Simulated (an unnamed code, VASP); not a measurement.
# EuS in two plane-wave programs

Wanted: the spread between two codes on one cell, functional and k mesh. The cell is taken from a series of VASP runs on this material, whose earlier steps may have relaxed, scaled or displaced it; both programs get it as it stands. Other levels of theory on this material are compared in a session of their own.

Calculated with the unnamed code; plane waves, with VASP 6.6.1 beside it; band structure at PBEsol, DFT+U.

## Step 1: Set-up

It takes space group Fm-3m (No. 225, cubic). Conventional cell: a = 5.898 Å, b = 5.898 Å, c = 5.898 Å, α = 90.00°, β = 90.00°, γ = 90.00°. Nearest to Eu lie 6 S at 2.95 Å. S has 6 Eu at 2.95 Å nearest. Farther neighbours and most contacts between anions are not listed.

Coordinates:

```xyz
2
Lattice="0.0000 2.9490 2.9490 2.9490 0.0000 2.9490 2.9490 2.9490 0.0000" Properties=species:S:1:pos:R:3 pbc="T T T"
Eu    0.0000    0.0000    0.0000
S     2.9490    2.9490    2.9490
```

## Step 2: VASP: band structure, PBEsol, DFT+U

With cell and atoms fixed, the geometry can't cause a difference; cores, projectors, grids and the points listed under the comparison can.

Lines of VASP's logs that name or quote its potential files are left out.

File INCAR:

```
SYSTEM = EuS
PREC = Accurate
ENCUT = 450
EDIFF = 1E-06
NELM = 150
ISMEAR = 0
SIGMA = 0.05
LREAL = .FALSE.
ALGO = Normal
GGA = PS
NBANDS = 28
ISPIN = 2
MAGMOM = 6.739 -0.065
LDAU = .TRUE.
LDAUTYPE = 2
LDAUL = 3 -1
LDAUU = 7 0
LDAUJ = 0 0
LDAUPRINT = 1
LASPH = .TRUE.
LMAXMIX = 6
AMIX = 0.2
BMIX = 1E-04
AMIX_MAG = 0.8
BMIX_MAG = 1E-04
LORBIT = 11
LWAVE = .FALSE.
LCHARG = .FALSE.
KPAR = 4
```

File POSCAR:

```
EuS
1.0
    0.0000000000      2.9490004478      2.9490004478
    2.9490004478      0.0000000000      2.9490004478
    2.9490004478      2.9490004478      0.0000000000
Eu S
1 1
Direct
    0.0000000000      0.0000000000      0.0000000000
    0.5000000000      0.5000000000      0.5000000000
```

File KPOINTS:

```
Automatic mesh
0
Gamma
7 7 7
0 0 0
```

File KPOINTS_OPT:

```
Line mode
16
Line-mode
Reciprocal
  0.00000000   0.00000000   0.00000000 GAMMA
  0.50000000   0.00000000   0.50000000 X

  0.50000000   0.00000000   0.50000000 X
  0.50000000   0.25000000   0.75000000 W

  0.50000000   0.25000000   0.75000000 W
  0.37500000   0.37500000   0.75000000 K

  0.37500000   0.37500000   0.75000000 K
  0.00000000   0.00000000   0.00000000 GAMMA

  0.00000000   0.00000000   0.00000000 GAMMA
  0.50000000   0.50000000   0.50000000 L

  0.50000000   0.50000000   0.50000000 L
  0.62500000   0.25000000   0.62500000 U

  0.62500000   0.25000000   0.62500000 U
  0.50000000   0.25000000   0.75000000 W

  0.50000000   0.25000000   0.75000000 W
  0.50000000   0.50000000   0.50000000 L

  0.50000000   0.50000000   0.50000000 L
  0.37500000   0.37500000   0.75000000 K

  0.62500000   0.25000000   0.62500000 U
  0.50000000   0.00000000   0.50000000 X
```

PAW data sets: Eu and S (PBE family, release 64).

Run with:

```
$ mpirun -np 4 vasp_std
```

Numbers of over 12 decimals in the logs are rounded to 6 here.

Log:

```text
[banner, memory and clock lines left out]
running    4 mpi-ranks, on    1 nodes
 distrk:  each k-point on    1 cores,    4 groups
 distr:  one band on    1 cores,    1 groups

 POSCAR found type information on POSCAR EuS
 POSCAR found :  2 types and       2 ions
|                                                                             |
|               ----> ADVICE to this user running VASP <----                  |
|                                                                             |
|     You enforced a specific xc type in the INCAR file but a different       |
|     [... a line on the potential file left out ...]
|     I HOPE YOU KNOW WHAT YOU ARE DOING!                                     |
|                                                                             |

 LDA part: xc-table for (Slater+PW92), standard interpolation
 POSCAR, INCAR and KPOINTS ok, starting setup
 FFT: planning ... GRIDC
 FFT: planning ... GRID_SOFT
 FFT: planning ... GRID
 WAVECAR not read
 entering main loop
       N       E                     dE             d eps       ncg     rms          rms(c)
DAV:   1     0.141678594530E+03    0.14168E+03   -0.73111E+03  3312   0.299E+03
DAV:   2     0.719392431881E+01   -0.13448E+03   -0.11763E+03  3184   0.367E+02
DAV:   3    -0.104019732978E+02   -0.17596E+02   -0.17190E+02  3296   0.852E+01
DAV:   4    -0.127999162423E+02   -0.23979E+01   -0.23802E+01  4332   0.203E+01
DAV:   5    -0.128701081353E+02   -0.70192E-01   -0.70142E-01  3412   0.489E+00    0.326E+01
DAV:   6    -0.196234931849E+02   -0.67534E+01   -0.95345E-01  3388   0.176E+01    0.174E+01
DAV:   7    -0.195941062377E+02    0.29387E-01   -0.75336E-01  3416   0.158E+01    0.125E+01
DAV:   8    -0.195795081432E+02    0.14598E-01   -0.22003E-01  3792   0.923E+00    0.104E+01
DAV:   9    -0.195840103185E+02   -0.45022E-02   -0.33574E-02  4000   0.149E+00    0.848E+00
DAV:  10    -0.195892238060E+02   -0.52135E-02   -0.73531E-03  3680   0.177E+00    0.457E+00
DAV:  11    -0.195931293948E+02   -0.39056E-02   -0.22491E-02  2880   0.327E+00    0.343E+00
DAV:  12    -0.195916307059E+02    0.14987E-02   -0.96909E-03  3308   0.204E+00    0.180E-01
DAV:  13    -0.195916464891E+02   -0.15783E-04   -0.54954E-04  3832   0.165E-01    0.309E-01
DAV:  14    -0.195916419331E+02    0.45560E-05   -0.39852E-05  3912   0.933E-02    0.153E-01
DAV:  15    -0.195916425739E+02   -0.64078E-06   -0.22615E-05  3232   0.496E-02    0.612E-02
DAV:  16    -0.195916433223E+02   -0.74832E-06   -0.41398E-06  3504   0.247E-02
   1 F= -.19591643E+02 E0= -.19591643E+02  d E =-.869716E-12  mag=     7.0000
 Start KPOINTS_OPT (optional k-point list driver)
k-point batch [1-20\160]
       N       E                     dE             ncg
DAV:   1     0.328710165491E+03   -0.86615E+04     3244
DAV:   2    -0.236185930357E+04   -0.26906E+04     3220
DAV:   3    -0.267103145416E+04   -0.30917E+03     3344
DAV:   4    -0.270315297196E+04   -0.32122E+02     4320
DAV:   5    -0.270467858739E+04   -0.15256E+01     3764
DAV:   6    -0.270476439086E+04   -0.85803E-01     3316
DAV:   7    -0.270477067374E+04   -0.62829E-02     3724
DAV:   8    -0.270477084749E+04   -0.17374E-03     3344
DAV:   9    -0.270477086046E+04   -0.12971E-04     3324
DAV:  10    -0.270477086106E+04   -0.59853E-06     1888
[...]
k-point batch [141-160\160]
       N       E                     dE             ncg
DAV:   1     0.179331292249E+03   -0.14641E+05     3268
DAV:   2    -0.234996867768E+04   -0.25293E+04     3208
DAV:   3    -0.265058783267E+04   -0.30062E+03     3372
DAV:   4    -0.268195548654E+04   -0.31368E+02     4324
DAV:   5    -0.268344047857E+04   -0.14850E+01     3752
DAV:   6    -0.268352459256E+04   -0.84114E-01     3324
DAV:   7    -0.268353164084E+04   -0.70483E-02     3732
DAV:   8    -0.268353183406E+04   -0.19322E-03     3324
DAV:   9    -0.268353184724E+04   -0.13172E-04     3324
DAV:  10    -0.268353184759E+04   -0.35377E-06     1648
```

OUTCAR, selected parts (step 2):

```text
ion  position               nearest neighbor table
   1  0.000  0.000  0.000-   2 2.95   2 2.95   2 2.95   2 2.95   2 2.95   2 2.95
   2  0.500  0.500  0.500-   1 2.95   1 2.95   1 2.95   1 2.95   1 2.95   1 2.95

  LATTYP: Found a face centered cubic cell.
 ALAT       =     5.8980008956

 Subroutine GETGRP returns: Found 48 space group operations
 (whereof 48 operations were pure point group operations)

The static configuration has the point symmetry O_h .

 Found     20 irreducible k-points:

   k-points           NKPTS =     20   k-points in BZ     NKDIM =     20   number of bands    NBANDS=     28

   dimension x,y,z NGX =    30 NGY =   30 NGZ =   30
   dimension x,y,z NGXF=    60 NGYF=   60 NGZF=   60

   ENCUT  =  450.0 eV  33.07 Ry    5.75 a.u.   7.21  7.21  7.21*2*pi/ulx,y,z

   NELECT =      23.0000    total number of electrons

 k-points in reciprocal lattice and weights: Automatic mesh
   0.00000000  0.00000000  0.00000000       0.003
   0.14285714  0.00000000  0.00000000       0.023
   0.28571429  0.00000000  0.00000000       0.023
   0.42857143  0.00000000  0.00000000       0.023
   0.14285714  0.14285714  0.00000000       0.017
   0.28571429  0.14285714  0.00000000       0.070
   0.42857143  0.14285714  0.00000000       0.070
  -0.42857143  0.14285714  0.00000000       0.070
  -0.28571429  0.14285714  0.00000000       0.070
[...]
-0.42857143  0.42857143  0.14285714       0.070
  -0.28571429  0.42857143  0.14285714       0.070

atom =   1  type =  1  l = 3

 onsite density matrix

spin component  1

  0.9751  0.0000 -0.0009  0.0000  0.0000  0.0000 -0.0000
  0.0000  0.9757  0.0000 -0.0000 -0.0000 -0.0000  0.0000
 -0.0009  0.0000  0.9756 -0.0000 -0.0000 -0.0000  0.0000
  0.0000 -0.0000 -0.0000  0.9744  0.0000  0.0000  0.0000
  0.0000 -0.0000 -0.0000  0.0000  0.9756 -0.0000  0.0009
  0.0000 -0.0000 -0.0000  0.0000 -0.0000  0.9763  0.0000
 -0.0000  0.0000  0.0000  0.0000  0.0009  0.0000  0.9751

spin component  2

  0.0019 -0.0000  0.0009  0.0000 -0.0000 -0.0000  0.0000
 -0.0000  0.0000  0.0000  0.0000 -0.0000  0.0000  0.0000
  0.0009  0.0000  0.0015  0.0000 -0.0000 -0.0000 -0.0000
  0.0000  0.0000  0.0000  0.0026 -0.0000 -0.0000 -0.0000
 -0.0000 -0.0000 -0.0000 -0.0000  0.0015 -0.0000 -0.0009
 -0.0000  0.0000 -0.0000 -0.0000 -0.0000  0.0007 -0.0000
  0.0000  0.0000 -0.0000 -0.0000 -0.0009 -0.0000  0.0019

 occupancies and eigenvectors

  o =  0.0000  v =  0.0000  0.0000  0.0000  0.0000  0.0000  0.0000  0.0000 -0.0000 -1.0000  0.0000  0.0000 -0.0000  0.0000  0.0000      0.0000  0.0000  0.0000  0.0000  0.0000  0.0000  0.0000  0.0000  0.0000  0.0000  0.0000  0.0000  0.0000  0.0000
  o =  0.0007  v =  0.0000  0.0000  0.0000  0.0000  0.0000  0.0000  0.0000 -0.0000  0.0000  0.0001  0.0000 -0.0002  1.0000 -0.0001      0.0000  0.0000  0.0000  0.0000  0.0000  0.0000  0.0000  0.0000  0.0000  0.0000  0.0000  0.0000  0.0000  0.0000
  o =  0.0007  v =  0.0000  0.0000  0.0000  0.0000  0.0000  0.0000  0.0000 -0.6124  0.0000  0.7906  0.0000 -0.0003 -0.0001 -0.0003      0.0000  0.0000  0.0000  0.0000  0.0000  0.0000  0.0000  0.0000  0.0000  0.0000  0.0000  0.0000  0.0000  0.0000
  o =  0.0007  v =  0.0000  0.0000  0.0000  0.0000  0.0000  0.0000  0.0000 -0.0003 -0.0000  0.0003  0.0000  0.7906  0.0002  0.6124      0.0000  0.0000  0.0000  0.0000  0.0000  0.0000  0.0000  0.0000  0.0000  0.0000  0.0000  0.0000  0.0000  0.0000
  o =  0.0026  v =  0.0000  0.0000  0.0000  0.0000  0.0000  0.0000  0.0000  0.0178 -0.0000  0.0138 -0.0003  0.6122 -0.0000 -0.7904      0.0000  0.0000  0.0000  0.0000  0.0000  0.0000  0.0000  0.0000  0.0000  0.0000  0.0000  0.0000  0.0000  0.0000
  o =  0.0026  v =  0.0000  0.0000  0.0000  0.0000  0.0000  0.0000  0.0000 -0.7904  0.0000 -0.6122  0.0013  0.0138  0.0000 -0.0178      0.0000  0.0000  0.0000  0.0000  0.0000  0.0000  0.0000  0.0000  0.0000  0.0000  0.0000  0.0000  0.0000  0.0000
  o =  0.0026  v =  0.0000  0.0000  0.0000  0.0000  0.0000  0.0000  0.0000 -0.0011 -0.0000 -0.0008 -1.0000 -0.0001  0.0000  0.0002      0.0000  0.0000  0.0000  0.0000  0.0000  0.0000  0.0000  0.0000  0.0000  0.0000  0.0000  0.0000  0.0000  0.0000
  o =  0.9744  v = -0.0003 -0.0000 -0.0002  0.9959 -0.0556  0.0000  0.0717  0.0000  0.0000  0.0000  0.0000  0.0000  0.0000  0.0000      0.0000  0.0000  0.0000  0.0000  0.0000  0.0000  0.0000  0.0000  0.0000  0.0000  0.0000  0.0000  0.0000  0.0000
  o =  0.9744  v =  0.7906 -0.0000  0.6124  0.0007  0.0017  0.0000 -0.0022  0.0000  0.0000  0.0000  0.0000  0.0000  0.0000  0.0000      0.0000  0.0000  0.0000  0.0000  0.0000  0.0000  0.0000  0.0000  0.0000  0.0000  0.0000  0.0000  0.0000  0.0000
  o =  0.9744  v =  0.0022 -0.0000  0.0017 -0.0907 -0.6098 -0.0000  0.7873  0.0000  0.0000  0.0000  0.0000  0.0000  0.0000  0.0000      0.0000  0.0000  0.0000  0.0000  0.0000  0.0000  0.0000  0.0000  0.0000  0.0000  0.0000  0.0000  0.0000  0.0000
  o =  0.9757  v = -0.0000 -1.0000  0.0000 -0.0000 -0.0000 -0.0000 -0.0000  0.0000  0.0000  0.0000  0.0000  0.0000  0.0000  0.0000      0.0000  0.0000  0.0000  0.0000  0.0000  0.0000  0.0000  0.0000  0.0000  0.0000  0.0000  0.0000  0.0000  0.0000
  o =  0.9763  v =  0.0001  0.0000 -0.0002  0.0000  0.0222 -0.9996  0.0172  0.0000  0.0000  0.0000  0.0000  0.0000  0.0000  0.0000      0.0000  0.0000  0.0000  0.0000  0.0000  0.0000  0.0000  0.0000  0.0000  0.0000  0.0000  0.0000  0.0000  0.0000
  o =  0.9763  v = -0.6123  0.0000  0.7905 -0.0000 -0.0070 -0.0004 -0.0054  0.0000  0.0000  0.0000  0.0000  0.0000  0.0000  0.0000      0.0000  0.0000  0.0000  0.0000  0.0000  0.0000  0.0000  0.0000  0.0000  0.0000  0.0000  0.0000  0.0000  0.0000
  o =  0.9763  v =  0.0054 -0.0000 -0.0070 -0.0000 -0.7902 -0.0281 -0.6121  0.0000  0.0000  0.0000  0.0000  0.0000  0.0000  0.0000      0.0000  0.0000  0.0000  0.0000  0.0000  0.0000  0.0000  0.0000  0.0000  0.0000  0.0000  0.0000  0.0000  0.0000

 average (electrostatic) potential at core
       1 -36.7141       2 -87.5790

 E-fermi :   3.3671

 spin component 1
 k-point     1 :       0.0000    0.0000    0.0000
  band No.  band energies     occupation
    ...
     11       2.4448      1.00000
     12       2.4448      1.00000
     13       3.1499      1.00000
     14       3.1499      1.00000
     15       3.1499      1.00000
     16       5.3516      0.00000
     17       5.5487      0.00000
     18       5.5487      0.00000
     19       5.5487      0.00000
     20       6.4850      0.00000
    ...

 k-point     2 :       0.1429    0.0000    0.0000
  band No.  band energies     occupation
    ...
     11       2.4190      1.00000
     12       2.4457      1.00000
     13       2.7814      1.00000
     14       2.8747      1.00000
     15       2.8747      1.00000
     16       5.5929      0.00000
     17       5.9271      0.00000
     18       5.9271      0.00000
     19       6.4146      0.00000
     20       7.2255      0.00000
    ...

 k-point     3 :       0.2857    0.0000    0.0000
  band No.  band energies     occupation
    ...
     11       2.3698      1.00000
     12       2.4476      1.00000
     13       2.5172      1.00000
     14       2.5530      1.00000
     15       2.5530      1.00000
     16       6.0106      0.00000
     17       6.8917      0.00000
     18       6.8917      0.00000
     19       8.0244      0.00000
     20       8.8866      0.00000
    ...

 k-point     4 :       0.4286    0.0000    0.0000
  band No.  band energies     occupation
    ...
     11       2.3336      1.00000
     12       2.4250      1.00000
     13       2.4250      1.00000
     14       2.4453      1.00000
     15       2.4491      1.00000
     16       6.9136      0.00000
     17       8.0894      0.00000
     18       8.0894      0.00000
     19       8.2216      0.00000
     20      10.6387      0.00000
    ...

 k-point     5 :       0.1429    0.1429    0.0000
  band No.  band energies     occupation
    ...
     11       2.4205      1.00000
     12       2.4251      1.00000
     13       2.6497      1.00000
     14       2.9678      1.00000
     15       2.9678      1.00000
     16       5.0328      0.00000
     17       5.9809      0.00000
     18       6.4488      0.00000
     19       6.4488      0.00000
     20       6.6859      0.00000
    ...

 k-point     6 :       0.2857    0.1429    0.0000
  band No.  band energies     occupation
    ...
     11       2.3893      1.00000
     12       2.4261      1.00000
     13       2.4928      1.00000
     14       2.6678      1.00000
     15       2.7309      1.00000
     16       5.0843      0.00000
     17       6.8304      0.00000
     18       7.2425      0.00000
     19       7.4836      0.00000
     20       7.7113      0.00000
    ...

  Total       -0.0591666     -0.0591666     -0.0591666      0.0000000      0.0000000      0.0000000
  in kB       -1.8481306     -1.8481306     -1.8481306      0.0000000      0.0000000      0.0000000
  external PRESSURE =      -1.8481306 kB  Pullay stress =       0.0000000 kB

  energy-cutoff  :      450.00
  volume of cell :       51.29
      direct lattice vectors                 reciprocal lattice vectors
     0.000000000  2.949000448  2.949000448    -0.169548974  0.169548974  0.169548974
     2.949000448  0.000000000  2.949000448     0.169548974 -0.169548974  0.169548974
     2.949000448  2.949000448  0.000000000     0.169548974  0.169548974 -0.169548974

 POSITION                                       TOTAL-FORCE (eV/Angst)
 -----------------------------------------------------------------------------------
      0.00000      0.00000      0.00000        -0.000000      0.000000      0.000000
      2.94900      2.94900      2.94900         0.000000      0.000000     -0.000000
 -----------------------------------------------------------------------------------
    total drift:                               -0.000000      0.000000      0.000000

  FREE ENERGIE OF THE ION-ELECTRON SYSTEM (eV)
  ---------------------------------------------------
  free  energy   TOTEN  =       -19.5916433223 eV

  energy  without entropy=      -19.5916433222  energy(sigma->0) =      -19.59164332

 total charge
# of ion       s       p       d       f       tot
--------------------------------------------------
    1        2.027   5.760   0.261   6.830  14.878
    2        1.313   2.433   0.000   0.000   3.746
--------------------------------------------------
tot          3.339   8.193   0.261   6.830  18.624

 magnetization (x)
# of ion       s       p       d       f       tot
--------------------------------------------------
    1       -0.013  -0.105   0.046   6.810   6.739
    2       -0.007  -0.058   0.000   0.000  -0.065
--------------------------------------------------
tot         -0.019  -0.163   0.046   6.810   6.674

[... 6 further parts left out ...]
```

The run ends at a pressure of -0.18 GPa.

[end of part 1 of 2]

[Lines on the potential files, build, host, timing and source positions are cut from VASP's logs without a mark.]

[Logs are printed without paths, hosts, clocks, repeated set-up lines and the standing remarks that a program may print on its own settings, such as how far it seeks lower states.]

[Hosts, paths, dates, database ids (printed as entryN), source tags and the programs' standing remarks are cut or masked in the printed files.]
